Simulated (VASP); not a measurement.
# MgSiH2O4 (Pm) in VASP: a series of runs

MgSiH2O4 is run at these levels: PBE; tasks: single point.

Everything below comes from runs of VASP 6.6.1. Logs are shortened: lines on timing, memory, paths and dates and some standing lists are left out, and cuts for length are marked.

**1. The cell of the first run**

It takes space group Pm (No. 6, monoclinic). The conventional cell has a = 4.335 Å, b = 2.860 Å, c = 4.801 Å, α = 90.00°, β = 93.34°, γ = 90.00°. Mg (site symmetry m) has 6 O at 2.00 to 2.20 Å and 6 H at 2.40 to 2.69 Å within 2.7 Å. Within 2.5 Å of Si (site symmetry m) lie 6 O at 1.71 to 1.94 Å and 4 H at 2.33 to 2.48 Å. Within 1.4 Å of H (site symmetry m) lie 1 O at 1.05 Å. Within 1.5 Å of H (site symmetry m) lie 2 O at 1.06 to 1.44 Å. Within 2.1 Å of O (site symmetry m) lie 1 H at 1.50 Å and 1 Si at 1.71 Å and 2 Mg at 2.00 Å. O (site symmetry m) has 1 H at 1.06 Å within 1.4 Å. O (site symmetry m) has 1 H at 1.05 Å within 1.4 Å. Within 1.9 Å of O (site symmetry m) lie 1 H at 1.44 Å and 2 Si at 1.83 Å.

**2. Single point, PBE**

File INCAR:

```
ALGO     = Normal         # electronic algorithm
EDIFF    = 1E-6           # SCF threshold, eV
ENCUT    = 520            # plane-wave cutoff, eV
GGA      = PE             # functional
ISIF     = 2              # what is computed and relaxed
ISMEAR   = 0              # smearing method
LASPH    = T              # aspherical terms in the spheres
LCHARG   = F              # write CHGCAR
LREAL    = F              # projectors in reciprocal space
LWAVE    = F              # write WAVECAR
NBANDS   = 26             # bands
NELM     = 100            # most SCF steps
PREC     = Accurate       # precision mode
SIGMA    = 0.02           # smearing width, eV
```

File KPOINTS:

```
k-points
0
Gamma
  6 8 6
```

File POSCAR:

```
MgSiH2O4
1.0
    4.3350540000      0.0000000000      0.0000000000
    0.0000000000      2.8596080000      0.0000000000
   -0.2798850000      0.0000000000      4.7929770000
Mg Si H O
1 1 2 4
Direct
    0.5003580000      0.5000000000      0.4753870000
    0.0009840000      0.0000000000      0.0024690000
    0.9785170000      0.0000000000      0.5169080000
    0.4653540000      0.5000000000      0.9714580000
    0.2237060000      0.0000000000      0.3090920000
    0.2480940000      0.5000000000      0.8594230000
    0.8025930000      0.0000000000      0.6586460000
    0.7718940000      0.5000000000      0.1064160000
```

Potentials or basis: VASP PAW PBE potentials, release 64 (Mg, Si, H, O).

On the command line:

```console
cat potpaw_PBE.64/Mg/POTCAR potpaw_PBE.64/Si/POTCAR potpaw_PBE.64/H/POTCAR potpaw_PBE.64/O/POTCAR > POTCAR
mpirun -np 1 vasp_std > vasp.out
```

OUTCAR:

```text
EDIFF = 1E-6
   ENCUT = 520
   GGA = PE
   ISIF = 2
   ISMEAR = 0
   LASPH = T
   LREAL = F
   NELM = 100
   PREC = Accurate

 ion  position               nearest neighbor table
   1  0.500  0.500  0.475-   5 2.00   5 2.00   7 2.10   7 2.10   8 2.18   6 2.20   2 3.36   2 3.36

   2  0.001  0.000  0.002-   5 1.71   7 1.82   8 1.83   8 1.83   6 1.94   6 1.94   1 3.36   1 3.36

   3  0.979  0.000  0.517-   7 1.05
   4  0.465  0.500  0.971-   6 1.06
   5  0.224  0.000  0.309-   2 1.71   1 2.00   1 2.00
   6  0.248  0.500  0.859-   4 1.06   2 1.94   2 1.94   1 2.20
   7  0.803  0.000  0.659-   3 1.05   2 1.82   1 2.10   1 2.10
   8  0.772  0.500  0.106-   2 1.83   2 1.83   1 2.18

  LATTYP: Found a simple monoclinic cell.
 ALAT       =     4.3350540000
 B/A-ratio  =     0.6596476076
 C/A-ratio  =     1.1075160682
 COS(beta)  =    -0.0582955060

  Lattice vectors:

 A1 = (   4.3350540000,   0.0000000000,   0.0000000000)
 A2 = (   0.0000000000,   2.8596080000,   0.0000000000)
 A3 = (  -0.2798850000,   0.0000000000,   4.7929770000)

Analysis of symmetry for initial positions (statically):
=====================================================================
 Subroutine PRICEL returns:
 Original cell was already a primitive cell.

 Routine SETGRP: Setting up the symmetry group for a
 simple monoclinic supercell.

 Subroutine GETGRP returns: Found  2 space group operations
 (whereof  2 operations were pure point group operations)
 out of a pool of  4 trial point group operations.

The static configuration has the point symmetry C_1h.

Analysis of symmetry for dynamics (positions and initial velocities):
=====================================================================
 Subroutine PRICEL returns:
 Original cell was already a primitive cell.

 Routine SETGRP: Setting up the symmetry group for a
 simple monoclinic supercell.

 Subroutine GETGRP returns: Found  2 space group operations
 (whereof  2 operations were pure point group operations)
 out of a pool of  4 trial point group operations.

The dynamic configuration has the point symmetry C_1h.

 Subroutine INISYM returns: Found  2 space group operations
 (whereof  2 operations are pure point group operations),
 and found     1 'primitive' translations

----------------------------------------------------------------------------------------

                                     Primitive cell

  volume of cell :      59.4164

  direct lattice vectors                    reciprocal lattice vectors
     4.335054000  0.000000000  0.000000000     0.230677634  0.000000000  0.013470378
     0.000000000  2.859608000  0.000000000     0.000000000  0.349698280  0.000000000
    -0.279885000  0.000000000  4.792977000     0.000000000  0.000000000  0.208638598

  length of vectors
     4.335054000  2.859608000  4.801141962     0.231070599  0.349698280  0.208638598

  position of ions in fractional coordinates (direct lattice)
     0.500358000  0.500000000  0.475387000
     0.000984000  0.000000000  0.002469000
     0.978517000  0.000000000  0.516908000
     0.465354000  0.500000000  0.971458000
     0.223706000  0.000000000  0.309092000
     0.248094000  0.500000000  0.859423000
     0.802593000  0.000000000  0.658646000
     0.771894000  0.500000000  0.106416000

  ion indices of the primitive-cell ions
   primitive index   ion index
                 1           1
                 2           2
                 3           3
                 4           4
                 5           5
                 6           6
                 7           7
                 8           8

----------------------------------------------------------------------------------------

 KPOINTS: k-points

Automatic generation of k-mesh.
 Grid dimensions read from file:
 generate k-points for:    6    8    6

 Generating k-lattice:

  Cartesian coordinates                     Fractional coordinates (reciprocal lattice)
     0.038446272  0.000000000  0.002245063     0.166666667  0.000000000  0.000000000
     0.000000000  0.043712285  0.000000000     0.000000000  0.125000000  0.000000000
     0.000000000  0.000000000  0.034773100     0.000000000  0.000000000  0.166666667

  Length of vectors
     0.038511767  0.043712285  0.034773100

  Shift w.r.t. Gamma in fractional coordinates (k-lattice)
     0.000000000  0.000000000  0.000000000

 Subroutine IBZKPT returns following result:
 ===========================================

 Found    100 irreducible k-points:

 Following reciprocal coordinates:
            Coordinates               Weight
  0.000000  0.000000  0.000000      1.000000
  0.166667  0.000000 -0.000000      2.000000
  0.333333  0.000000 -0.000000      2.000000
  0.500000  0.000000 -0.000000      1.000000
  0.000000  0.125000  0.000000      2.000000
  0.166667  0.125000 -0.000000      4.000000
[... 16 lines left out ...]
  0.333333  0.000000  0.166667      2.000000
  0.500000  0.000000  0.166667      2.000000
 [... further k-points ...]
   k-points           NKPTS =    100   k-points in BZ     NKDIM =    100   number of bands    NBANDS=     26
   number of dos      NEDOS =    301   number of ions     NIONS =      8
   total plane-waves  NPLWV =  27648
   dimension x,y,z NGX =    32 NGY =   24 NGZ =   36
   dimension x,y,z NGXF=    64 NGYF=   48 NGZF=   72
   ions per type =               1   1   2   4
   NGX,Y,Z   is equivalent  to a cutoff of  12.27, 13.95, 12.47 a.u.
   NGXF,Y,Z  is equivalent  to a cutoff of  24.54, 27.91, 24.93 a.u.
 SYSTEM =  unknown system
   PREC   = accura    normal or accurate (medium, high low for compatibility)
   ISTART =      0    job   : 0-new  1-cont  2-samecut
   ICHARG =      2    charge: 1-file 2-atom 10-const
   ISPIN  =      1    spin polarized calculation?
   LNONCOLLINEAR =      F non collinear calculations
   LSORBIT =      F    spin-orbit coupling
   LASPH  =      T    aspherical Exc in radial PAW
   ENCUT  =  520.0 eV  38.22 Ry    6.18 a.u.   8.06  5.32  8.93*2*pi/ulx,y,z
   NELM   =    100;   NELMIN=  2; NELMDL= -5     # of ELM steps
   EDIFF  = 0.1E-05   stopping-criterion for ELM
   LREAL  =      F    real-space projection
[... 7 lines left out ...]
   TEBEG  =    0.0;   TEEND  =   0.0 temperature during run
   PSTRESS=    0.0 pullay stress
   NELECT =      32.0000    total number of electrons
   NUPDOWN=      -1.0000    fix difference up-down
   EMIN   =  10.00;   EMAX   =-10.00  energy-range for DOS
   EFERMI =   0.00;   METHOD = LEGACY
   ISMEAR =     0;   SIGMA  =   0.02  broadening in eV -4-tet -1-fermi 0-gaus
   EFERMI_NEDOS =   21; number of points for ismear=-14 and -15
   IALGO  =     38    algorithm
   IMIX   =      4    mixing-type and parameters
     AMIX     =   0.40;   BMIX     =  1.00
     AMIX_MAG =   1.60;   BMIX_MAG =  1.00
  volume/ion in A,a.u.               =       7.43        50.12
  Fermi-wavevector in a.u.,A,eV,Ry     =   1.331954  2.517029 24.138132  1.774103
  Thomas-Fermi vector in A             =   2.460926
   LORBIT       =      0    0 simple, 1 ext, 2 COOP (PROOUT), +10 PAW based schemes
   GGA     = PE    functional components
   LHFCALC =     F    Hartree Fock is set to
   AEXX    =    0.0000 exact exchange contribution
   IVDW    =     0    specifies the selected vdW correction
   LEPSILON=     F    determine dielectric tensor
   LRPA    =     F    only Hartree local field effects (RPA)
 non-spin polarized calculation
 Gauss-broadening in eV      SIGMA  =   0.02
  energy-cutoff  :      520.00
  volume of cell :       59.42
 maximum number of plane-waves:      1624
   NGX = 17   NGY = 11   NGZ = 17

 number of electron      32.0000008 magnetization

 Free energy of the ion-electron system (eV)
  ---------------------------------------------------
  ext. energy  EPLUGINS =         0.00000000
  ---------------------------------------------------
  free energy    TOTEN  =       -49.70012983 eV

  energy without entropy =      -49.70012983  energy(sigma->0) =      -49.70012983

 E-fermi :   4.0898     XC(G=0): -11.1191

 val. band max:        3.9849540551   @ k =   0.0000   0.0000   0.5000
 cond. band min:       8.7566070085   @ k =   0.0000   0.0000   0.0000
 fundamental gap:      4.7716529534
 Fermi energy:         4.0897898410

 k-point     1 :       0.0000    0.0000    0.0000
  band No.  band energies     occupation
      1     -16.4096      2.00000
      2     -14.0914      2.00000
      3     -13.4426      2.00000
      4     -12.6013      2.00000
      5      -4.4610      2.00000
      6      -2.8315      2.00000
[... 18 lines left out ...]
     25      17.4850      0.00000
     26      19.7498      0.00000

 k-point     2 :       0.1667    0.0000   -0.0000
  band No.  band energies     occupation
      1     -16.2987      2.00000
      2     -14.1962      2.00000
      3     -13.5139      2.00000
      4     -12.6284      2.00000
      5      -4.1484      2.00000
      6      -2.8848      2.00000
[... 18 lines left out ...]
     25      17.4253      0.00000
     26      19.5034      0.00000

 k-point     3 :       0.3333    0.0000   -0.0000
  band No.  band energies     occupation
      1     -16.0065      2.00000
      2     -14.5388      2.00000
      3     -13.6102      2.00000
      4     -12.6500      2.00000
      5      -3.7305      2.00000
      6      -2.7619      2.00000
[... 18 lines left out ...]
     25      17.9294      0.00000
     26      19.2302      0.00000

 k-point     4 :       0.5000    0.0000   -0.0000
  band No.  band energies     occupation
      1     -15.7757      2.00000
      2     -14.8176      2.00000
      3     -13.6381      2.00000
      4     -12.6509      2.00000
      5      -3.6917      2.00000
      6      -2.7279      2.00000
[... 18 lines left out ...]
     25      18.0850      0.00000
     26      19.0227      0.00000
[... 496 lines left out ...]
      1     -16.2315      2.00000
      2     -14.2962      2.00000
      3     -13.5903      2.00000
      4     -12.5518      2.00000
      5      -4.0647      2.00000
      6      -2.7248      2.00000
[... 18 lines left out ...]
     25      17.5540      0.00000
     26      19.2464      0.00000

 k-point    23 :       0.3333    0.0000    0.1667
  band No.  band energies     occupation
      1     -15.9371      2.00000
      2     -14.5543      2.00000
      3     -13.7592      2.00000
      4     -12.5957      2.00000
      5      -3.5631      2.00000
      6      -2.7773      2.00000
[... 18 lines left out ...]
     25      17.9659      0.00000
     26      18.9763      0.00000

 k-point    24 :       0.5000    0.0000    0.1667
  band No.  band energies     occupation
      1     -15.7180      2.00000
      2     -14.7896      2.00000
      3     -13.7872      2.00000
      4     -12.6361      2.00000
      5      -3.5160      2.00000
      6      -2.6172      2.00000
[... 18 lines left out ...]
     25      18.1356      0.00000
     26      18.4861      0.00000

 [... further k-points ...]
[... 5 lines left out ...]
  --------------------------------------------------------------------------------------
  -------------------------------------------------------------------------------------
  Total       -0.1011234     -0.1473631     -0.0776681      0.0000000      0.0000000     -0.0960622
  in kB       -2.7268175     -3.9736814     -2.0943396      0.0000000      0.0000000     -2.5903397
  external PRESSURE =      -2.9316129 kB  Pullay stress =       0.0000000 kB

 VOLUME and BASIS-vectors are now :
 -----------------------------------------------------------------------------
  energy-cutoff  :      520.00
  volume of cell :       59.42
      direct lattice vectors                 reciprocal lattice vectors
     4.335054000  0.000000000  0.000000000     0.230677634  0.000000000  0.013470378
     0.000000000  2.859608000  0.000000000     0.000000000  0.349698280  0.000000000
    -0.279885000  0.000000000  4.792977000     0.000000000  0.000000000  0.208638598

 POSITION                                       TOTAL-FORCE (eV/Angst)
 -----------------------------------------------------------------------------------
      2.03603      1.42980      2.27852         0.010905      0.000000     -0.035256
      0.00357      0.00000      0.01183         0.020647      0.000000      0.023040
      4.09725      0.00000      2.47753        -0.013713      0.000000      0.031596
      1.74544      1.42980      4.65618        -0.093704      0.000000     -0.057222
      0.88327      0.00000      1.48147         0.097963      0.000000     -0.022152
      0.83496      1.42980      4.11919         0.095178      0.000000     -0.002882
      3.29494      0.00000      3.15688        -0.089271      0.000000      0.038301
      3.31642      1.42980      0.51005        -0.028004      0.000000      0.024575
 -----------------------------------------------------------------------------------
    total drift:                               -0.000063     -0.000000      0.000039

  FREE ENERGIE OF THE ION-ELECTRON SYSTEM (eV)
  ---------------------------------------------------
  free  energy   TOTEN  =       -49.7001298269 eV

  energy  without entropy=      -49.7001298269  energy(sigma->0) =      -49.70012983
```

It took 71 s on 1 thread of AMD EPYC 9R45 (Zen 5), shared host; peak memory 0.24 GiB.

What came out:

| Property | Result |
| --- | --- |
| Free energy | -49.7001 eV |
| Pressure | -0.3 GPa |
| Largest force | 0.110 eV/Å |
| Band gap on the k mesh | 4.77 eV (least direct gap 4.81 eV) |

Forces in eV/Å, atoms in the order of the input:
```
Mg   0.011  0.000 -0.035
Si   0.021  0.000  0.023
H   -0.014  0.000  0.032
H   -0.094  0.000 -0.057
O    0.098  0.000 -0.022
O    0.095  0.000 -0.003
O   -0.089  0.000  0.038
O   -0.028  0.000  0.025
```

Stress tensor (GPa, compression positive):
```
-0.27  0.00 -0.26
 0.00 -0.40  0.00
-0.26  0.00 -0.21
```

Levels at points of the mesh, in eV from the valence-band top:
| k point | band 12 | band 13 | band 14 | band 15 | band 16 | band 17 | band 18 | band 19 | band 20 | band 21 |
| --- | --- | --- | --- | --- | --- | --- | --- | --- | --- | --- |
| (0.00, 0.00, 0.00) | -2.06 | -0.74 | -0.64 | -0.21 | -0.04 | 4.77 | 7.58 | 8.96 | 11.19 | 11.81 |
| (0.50, 0.00, 0.00) | -1.93 | -0.90 | -0.77 | -0.75 | -0.11 | 6.52 | 7.46 | 8.84 | 9.39 | 11.72 |
| (0.00, 0.50, 0.00) | -3.17 | -3.06 | -1.81 | -0.88 | -0.75 | 8.14 | 9.93 | 10.76 | 11.41 | 11.98 |
| (0.50, 0.50, 0.00) | -2.53 | -1.91 | -1.87 | -0.94 | -0.49 | 8.71 | 10.21 | 10.75 | 11.55 | 12.28 |
| (0.00, 0.00, 0.50) | -2.11 | -1.75 | -0.93 | -0.40 | 0.00 | 6.70 | 7.71 | 9.60 | 10.31 | 11.65 |
| (0.50, 0.00, 0.50) | -2.00 | -1.87 | -1.00 | -0.37 | -0.11 | 7.13 | 7.47 | 9.58 | 10.41 | 11.50 |
| (0.00, 0.50, 0.50) | -2.26 | -1.85 | -1.63 | -0.86 | -0.34 | 7.29 | 8.92 | 10.25 | 10.51 | 11.17 |
| (0.50, 0.50, 0.50) | -2.26 | -1.72 | -1.42 | -0.90 | -0.74 | 7.38 | 9.86 | 10.06 | 10.41 | 11.64 |

**3. Single point, PBE (strained and its atoms moved)**

File INCAR:

```
SYSTEM = MgSiH2O4
  PREC = Accurate
  ENCUT = 520
  EDIFF = 1E-6
  ISMEAR = 0
  SIGMA = 0.02
  LREAL = .FALSE.
  LASPH = .TRUE.
  NELM = 100
  ALGO = Normal
  ISIF = 2
  LWAVE = .FALSE.
  LCHARG = .FALSE.
  GGA = PE
  NBANDS = 26
```

File KPOINTS:

```
Automatic mesh
0
G
  6 8 6
  0 0 0
```

File POSCAR:

```
MgSiH2O4
1.0
    4.5502027300      0.0000000000     -0.0867010800
    0.0000000000      2.9877756306      0.0000000000
   -0.3896352326      0.0000000000      4.9516144556
Mg Si H O
1 1 2 4
Direct
    0.5001846136      0.5000000000      0.4558656369
   -0.0099862888      0.0000000000     -0.0312725110
    0.9872266453      0.0000000000      0.5223069663
    0.4686214158      0.5000000000      0.9438159828
    0.2920208963      0.0000000000      0.2946308621
    0.2089107547      0.5000000000      0.9451284827
    0.8143759309      0.0000000000      0.7102991434
    0.7301460322      0.5000000000      0.0590244367
```

Potentials or basis: VASP PAW PBE potentials, release 64 (Mg, Si, H, O).

On the command line:

```console
cat potpaw_PBE.64/Mg/POTCAR potpaw_PBE.64/Si/POTCAR potpaw_PBE.64/H/POTCAR potpaw_PBE.64/O/POTCAR > POTCAR
mpirun -np 1 vasp_std > vasp.out
```

Run time: 92 s. Hardware: 1 thread of AMD EPYC 9R45 (Zen 5), shared host; peak memory 0.26 GiB.

Results (log left out):

```yaml
Free_energy: -44.5647 eV
Pressure: 8.2 GPa
Largest_force: 15.987 eV/Å
Band_gap_on_the_k_mesh: 2.44 eV (least direct gap 2.71 eV)
```

Forces on the atoms (eV/Å):
```
Mg    0.722   0.000  -0.526
Si    5.354   0.000  12.467
H    -0.846   0.000   1.512
H    -0.140   0.000   1.798
O    -3.409   0.000   2.390
O     0.750   0.000  -4.202
O    -3.487   0.000 -15.602
O     1.056   0.000   2.163
```

Stress tensor (GPa, compression positive):
```
-5.23  0.00 16.28
 0.00 -0.41  0.00
16.28  0.00 30.10
```

Levels at points of the mesh, in eV from the valence-band top:
```csv
k point,band 12,band 13,band 14,band 15,band 16,band 17,band 18,band 19,band 20,band 21
"(0.00, 0.00, 0.00)",-1.60,-1.37,-0.52,-0.37,-0.27,2.44,5.42,6.22,7.63,9.48
"(0.50, 0.00, 0.00)",-2.33,-1.36,-0.97,-0.50,-0.39,4.07,5.15,6.43,7.37,9.04
"(0.00, 0.50, 0.00)",-2.36,-1.70,-1.12,-0.57,-0.45,5.40,5.91,6.78,8.70,9.84
"(0.50, 0.50, 0.00)",-2.53,-1.67,-1.35,-0.90,-0.56,5.62,7.04,7.34,7.91,8.98
"(0.00, 0.00, 0.50)",-2.00,-1.46,-1.30,-0.60,-0.36,4.46,4.79,6.47,7.87,8.77
"(0.50, 0.00, 0.50)",-2.73,-1.44,-1.04,-0.43,-0.34,4.63,5.36,6.50,7.18,9.01
"(0.00, 0.50, 0.50)",-2.17,-1.20,-0.84,-0.56,-0.23,4.66,6.48,6.95,8.12,8.15
"(0.50, 0.50, 0.50)",-2.76,-2.02,-0.96,-0.89,-0.25,5.32,6.73,7.11,7.64,8.78
```

Caveat: the cell differs from its parent crystal (strained and its atoms moved); the stress differs along the axes, from -5 to 30 GPa; forces of over 1 eV/Å act on the atoms, so gaps and moduli don't describe the material at rest. A k mesh can miss the band edges.
